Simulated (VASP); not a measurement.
# YS (I4/mmm) in VASP: single point with r2SCAN

Aim: the single point of YS with r2SCAN.

Program: VASP 6.6.1. These are calculated values, not measurements. Logs are shortened: lines on timing, memory, paths and dates and some standing lists are left out, and cuts for length are marked.

## Step 1: The cell of the first run

The structure is tetragonal, space group I4/mmm (No. 139). Conventional cell: a = 3.938 Å, b = 3.938 Å, c = 5.323 Å, α = 90.00°, β = 90.00°, γ = 90.00°. Within 3.5 Å of Y (site symmetry 4/mmm) lie 6 S at 2.66 to 2.78 Å. S (site symmetry 4/mmm) has 6 Y at 2.66 to 2.78 Å within 3.5 Å.

## Step 2: Single point, r2SCAN (strain +0.015 along x and y, -0.030 along z)

Input file POSCAR:

```
YS
1.0
    0.0000000000      2.7848047500      2.6613405000
    2.7848047500      0.0000000000      2.6613405000
    2.7848047500      2.7848047500      0.0000000000
Y S
1 1
Direct
    0.5000000000      0.5000000000      0.5000000000
    0.0000000000      0.0000000000      0.0000000000
```

Input file INCAR.step1:

```
SYSTEM = YS
PREC = Accurate
ENCUT = 520
ISMEAR = 0
SIGMA = 0.15
LREAL = .False.
LASPH = .True.
NELM = 60
NBANDS = 16
GGA = PE
ALGO = Normal
EDIFF = 1E-4
LWAVE = .True.
LCHARG = .False.
```

Input file INCAR.step2:

```
SYSTEM = YS
PREC = Accurate
ENCUT = 520
EDIFF = 1E-7
ISMEAR = 0
SIGMA = 0.15
LREAL = .False.
LASPH = .True.
NELM = 60
ALGO = Normal
ISIF = 2
LWAVE = .False.
LCHARG = .True.
METAGGA = R2SCAN
LMIXTAU = .True.
LELF = .True.
LVHAR = .True.
NBANDS = 16
ISTART = 1
```

Input file KPOINTS:

```
Automatic mesh
0
Gamma
  16 16 16
  0 0 0
```

Potentials or basis: VASP PAW PBE potentials, release 64 (Y_sv, S).

The run is started by

```
$ cat potpaw_PBE.64/Y_sv/POTCAR potpaw_PBE.64/S/POTCAR > POTCAR
$ cp INCAR.step1 INCAR
$ mpirun -np 1 vasp_std > vasp.out
$ cp INCAR.step2 INCAR
$ mpirun -np 1 vasp_std > vasp.out
```

OUTCAR:

```text
SYSTEM = YS
   PREC = Accurate
   ENCUT = 520
   EDIFF = 1E-7
   ISMEAR = 0
   LREAL = .False.
   LASPH = .True.
   NELM = 60
   ISIF = 2
   METAGGA = R2SCAN
   ISTART = 1

 ion  position               nearest neighbor table
   1  0.500  0.500  0.500-   2 2.66   2 2.66   2 2.78   2 2.78   2 2.78   2 2.78
   2  0.000  0.000  0.000-   1 2.66   1 2.66   1 2.78   1 2.78   1 2.78   1 2.78

  LATTYP: Found a body centered tetragonal cell.
 ALAT       =     3.9383086460
 C/A-ratio  =     1.3515144389

  Lattice vectors:

 A1 = (   0.0000000000,  -2.7848047500,  -2.6613405000)
 A2 = (   0.0000000000,   2.7848047500,  -2.6613405000)
 A3 = (   2.7848047500,   0.0000000000,   2.6613405000)

Analysis of symmetry for initial positions (statically):
=====================================================================
 Subroutine PRICEL returns:
 Original cell was already a primitive cell.

 Routine SETGRP: Setting up the symmetry group for a
 body centered tetragonal supercell.

 Subroutine GETGRP returns: Found 16 space group operations
 (whereof 16 operations were pure point group operations)
 out of a pool of 16 trial point group operations.

The static configuration has the point symmetry D_4h.

Analysis of symmetry for dynamics (positions and initial velocities):
=====================================================================
 Subroutine PRICEL returns:
 Original cell was already a primitive cell.

 Routine SETGRP: Setting up the symmetry group for a
 body centered tetragonal supercell.

 Subroutine GETGRP returns: Found 16 space group operations
 (whereof 16 operations were pure point group operations)
 out of a pool of 16 trial point group operations.

The dynamic configuration has the point symmetry D_4h.

 Subroutine INISYM returns: Found 16 space group operations
 (whereof 16 operations are pure point group operations),
 and found     1 'primitive' translations

----------------------------------------------------------------------------------------

                                     Primitive cell

  volume of cell :      41.2781

  direct lattice vectors                    reciprocal lattice vectors
     0.000000000  2.784804750  2.661340500    -0.179545801  0.179545801  0.187875246
     2.784804750  0.000000000  2.661340500     0.179545801 -0.179545801  0.187875246
     2.784804750  2.784804750  0.000000000     0.179545801  0.179545801 -0.187875246

  length of vectors
     3.851995684  3.851995684  3.938308646     0.315864682  0.315864682  0.315864682

  position of ions in fractional coordinates (direct lattice)
     0.500000000  0.500000000  0.500000000
     0.000000000  0.000000000  0.000000000

  ion indices of the primitive-cell ions
   primitive index   ion index
                 1           1
                 2           2

----------------------------------------------------------------------------------------

 KPOINTS: Automatic mesh

Automatic generation of k-mesh.
 Grid dimensions read from file:
 generate k-points for:   16   16   16

 Generating k-lattice:

  Cartesian coordinates                     Fractional coordinates (reciprocal lattice)
    -0.011221613  0.011221613  0.011742203     0.062500000  0.000000000  0.000000000
     0.011221613 -0.011221613  0.011742203     0.000000000  0.062500000  0.000000000
     0.011221613  0.011221613 -0.011742203     0.000000000  0.000000000  0.062500000

  Length of vectors
     0.019741543  0.019741543  0.019741543

  Shift w.r.t. Gamma in fractional coordinates (k-lattice)
     0.000000000  0.000000000  0.000000000

 Subroutine IBZKPT returns following result:
 ===========================================

 Found    349 irreducible k-points:

 Following reciprocal coordinates:
            Coordinates               Weight
  0.000000  0.000000  0.000000      1.000000
  0.062500  0.000000  0.000000      8.000000
  0.125000  0.000000  0.000000      8.000000
  0.187500  0.000000  0.000000      8.000000
  0.250000  0.000000  0.000000      8.000000
  0.312500  0.000000  0.000000      8.000000
[... 16 lines left out ...]
 -0.125000  0.062500  0.000000      8.000000
 -0.062500  0.062500  0.000000      4.000000
 [... further k-points ...]
   k-points           NKPTS =    349   k-points in BZ     NKDIM =    349   number of bands    NBANDS=     16
   number of dos      NEDOS =    301   number of ions     NIONS =      2
   total plane-waves  NPLWV =  27000
   dimension x,y,z NGX =    30 NGY =   30 NGZ =   30
   dimension x,y,z NGXF=    60 NGYF=   60 NGZF=   60
   ions per type =               1   1
   NGX,Y,Z   is equivalent  to a cutoff of  12.95, 12.95, 12.66 a.u.
   NGXF,Y,Z  is equivalent  to a cutoff of  25.90, 25.90, 25.33 a.u.
 SYSTEM =  YS
   PREC   = accura    normal or accurate (medium, high low for compatibility)
   ISTART =      1    job   : 0-new  1-cont  2-samecut
   ICHARG =      0    charge: 1-file 2-atom 10-const
   ISPIN  =      1    spin polarized calculation?
   LNONCOLLINEAR =      F non collinear calculations
   LSORBIT =      F    spin-orbit coupling
   LASPH  =      T    aspherical Exc in radial PAW
   ENCUT  =  520.0 eV  38.22 Ry    6.18 a.u.   7.16  7.16  7.32*2*pi/ulx,y,z
   NELM   =     60;   NELMIN=  2; NELMDL=  0     # of ELM steps
   EDIFF  = 0.1E-06   stopping-criterion for ELM
   LREAL  =      F    real-space projection
   EDIFFG = 0.1E-05   stopping-criterion for IOM
   NSW    =      0    number of steps for IOM
   IBRION =     -1    ionic relax: 0-MD 1-quasi-New 2-CG
   NFREE  =      0    steps in history (QN), initial steepest desc. (CG)
   ISIF   =      2    stress and relaxation
   ISYM   =      2    0-nonsym 1-usesym 2-fastsym
   POTIM  = 0.5000    time-step for ionic-motion
   TEBEG  =    0.0;   TEEND  =   0.0 temperature during run
   PSTRESS=    0.0 pullay stress
   NELECT =      17.0000    total number of electrons
   NUPDOWN=      -1.0000    fix difference up-down
   EMIN   =  10.00;   EMAX   =-10.00  energy-range for DOS
   EFERMI =   0.00;   METHOD = LEGACY
   ISMEAR =     0;   SIGMA  =   0.15  broadening in eV -4-tet -1-fermi 0-gaus
   EFERMI_NEDOS =   21; number of points for ismear=-14 and -15
   IALGO  =     38    algorithm
   IMIX   =      4    mixing-type and parameters
     AMIX     =   0.40;   BMIX     =  1.00
     AMIX_MAG =   1.60;   BMIX_MAG =  1.00
  volume/ion in A,a.u.               =      20.64       139.28
  Fermi-wavevector in a.u.,A,eV,Ry     =   1.218011  2.301707 20.184929  1.483550
  Thomas-Fermi vector in A             =   2.353312
   LORBIT       =      0    0 simple, 1 ext, 2 COOP (PROOUT), +10 PAW based schemes
   METAGGA = R2SCAN    functional components
   LHFCALC =     F    Hartree Fock is set to
   AEXX    =    0.0000 exact exchange contribution
   IVDW    =     0    specifies the selected vdW correction
   LEPSILON=     F    determine dielectric tensor
   LRPA    =     F    only Hartree local field effects (RPA)
 non-spin polarized calculation
 Gauss-broadening in eV      SIGMA  =   0.15
  energy-cutoff  :      520.00
  volume of cell :       41.28
 maximum number of plane-waves:      1134
 NGX is ok and might be reduce to    30
   NGX = 15   NGY = 15   NGZ = 15

 number of electron      17.0000000 magnetization

 Free energy of the ion-electron system (eV)
  ---------------------------------------------------
  ext. energy  EPLUGINS =         0.00000000
  ---------------------------------------------------
  free energy    TOTEN  =       -32.79121682 eV

  energy without entropy =      -32.78220704  energy(sigma->0) =      -32.78671193

 E-fermi :   7.1543     XC(G=0): -11.0642

 val. band max:        7.1403293073   @ k =   0.1250   0.0000   0.0000
 cond. band min:       7.1545572609   @ k =   0.3750   0.0000   0.1250
 fundamental gap:      0.0142279536
 Fermi energy:         7.1543253167

 k-point     1 :       0.0000    0.0000    0.0000
  band No.  band energies     occupation
      1     -37.9593      2.00000
      2     -17.2486      2.00000
      3     -17.2402      2.00000
      4     -17.2402      2.00000
      5      -8.9692      2.00000
      6       3.1558      2.00000
[... 8 lines left out ...]
     15      14.3310      0.00000
     16      19.4055      0.00000

 k-point     2 :       0.0625    0.0000    0.0000
  band No.  band energies     occupation
      1     -37.9582      2.00000
      2     -17.2636      2.00000
      3     -17.2449      2.00000
      4     -17.2419      2.00000
      5      -8.9224      2.00000
      6       2.9590      2.00000
[... 8 lines left out ...]
     15      14.5198      0.00000
     16      19.1463      0.00000

 k-point     3 :       0.1250    0.0000    0.0000
  band No.  band energies     occupation
      1     -37.9548      2.00000
      2     -17.3164      2.00000
      3     -17.2474      2.00000
      4     -17.2469      2.00000
      5      -8.7880      2.00000
      6       2.4270      2.00000
[... 8 lines left out ...]
     15      15.0290      0.00000
     16      18.4390      0.00000

 k-point     4 :       0.1875    0.0000    0.0000
  band No.  band energies     occupation
      1     -37.9497      2.00000
      2     -17.3945      2.00000
      3     -17.2543      2.00000
      4     -17.2503      2.00000
      5      -8.5830      2.00000
      6       1.7467      2.00000
[... 8 lines left out ...]
     15      15.5878      0.00000
     16      17.7524      0.00000
[... 324 lines left out ...]
 k-point    22 :      -0.1875    0.0625    0.0000
  band No.  band energies     occupation
      1     -37.9473      2.00000
      2     -17.4139      2.00000
      3     -17.2707      2.00000
      4     -17.2520      2.00000
      5      -8.5139      2.00000
      6       1.4343      2.00000
[... 8 lines left out ...]
     15      15.7196      0.00000
     16      16.7854      0.00000

 k-point    23 :      -0.1250    0.0625    0.0000
  band No.  band energies     occupation
      1     -37.9526      2.00000
      2     -17.3352      2.00000
      3     -17.2660      2.00000
      4     -17.2453      2.00000
      5      -8.7190      2.00000
      6       2.0477      2.00000
[... 8 lines left out ...]
     15      15.3498      0.00000
     16      17.4728      0.00000

 k-point    24 :      -0.0625    0.0625    0.0000
  band No.  band energies     occupation
      1     -37.9564      2.00000
      2     -17.2797      2.00000
      3     -17.2591      2.00000
      4     -17.2418      2.00000
      5      -8.8613      2.00000
      6       2.5928      2.00000
[... 8 lines left out ...]
     15      14.7971      0.00000
     16      18.4205      0.00000

 [... further k-points ...]
[... 5 lines left out ...]
  --------------------------------------------------------------------------------------
  -------------------------------------------------------------------------------------
  Total       -0.2811313     -0.2811313      2.6895168      0.0000000      0.0000000     -0.0000000
  in kB      -10.9118856    -10.9118856    104.3914416      0.0000000      0.0000000     -0.0000000
  external PRESSURE =      27.5225568 kB  Pullay stress =       0.0000000 kB

 VOLUME and BASIS-vectors are now :
 -----------------------------------------------------------------------------
  energy-cutoff  :      520.00
  volume of cell :       41.28
      direct lattice vectors                 reciprocal lattice vectors
     0.000000000  2.784804750  2.661340500    -0.179545801  0.179545801  0.187875246
     2.784804750  0.000000000  2.661340500     0.179545801 -0.179545801  0.187875246
     2.784804750  2.784804750  0.000000000     0.179545801  0.179545801 -0.187875246

 POSITION                                       TOTAL-FORCE (eV/Angst)
 -----------------------------------------------------------------------------------
      2.78480      2.78480      2.66134         0.000000      0.000000     -0.000000
      0.00000      0.00000      0.00000         0.000000      0.000000      0.000000
 -----------------------------------------------------------------------------------
    total drift:                                0.000000     -0.000000      0.000000

  FREE ENERGIE OF THE ION-ELECTRON SYSTEM (eV)
  ---------------------------------------------------
  free  energy   TOTEN  =       -32.7912168221 eV

  energy  without entropy=      -32.7822070368  energy(sigma->0) =      -32.78671193
```

Wall time 9.3 min (1 thread of Intel Xeon 6975P-C (Granite Rapids), shared host); peak memory 0.38 GiB.

What came out:

```yaml
Free_energy: -32.7912 eV
Pressure: 2.8 GPa
Band_gap_on_the_k_mesh: zero (an odd number of electrons rules out a gap without spin polarisation)
```

Levels at points of the mesh, in eV from the Fermi level:
| k point | band 7 | band 8 | band 9 | band 10 | band 11 | band 12 |
| --- | --- | --- | --- | --- | --- | --- |
| (0.00, 0.00, 0.00) | -4.00 | -3.85 | -0.36 | -0.36 | 0.10 | 0.55 |
| (0.50, 0.00, 0.00) | -5.82 | -5.80 | 2.10 | 2.73 | 2.91 | 3.00 |
| (0.50, 0.50, 0.00) | -4.80 | -4.80 | -2.43 | 2.08 | 3.50 | 3.84 |
| (0.50, 0.00, 0.50) | -4.65 | -4.56 | -2.42 | 1.83 | 3.63 | 3.74 |

Caveat: the cell differs from its parent crystal (strain +0.015 along x and y, -0.030 along z); the stress differs along the axes, from -1 to 10 GPa; the PAW data sets were made with another functional, which shifts forces and pressure a little; an odd number of electrons without spin polarisation forces a metal; a magnetic or distorted state may lie lower.
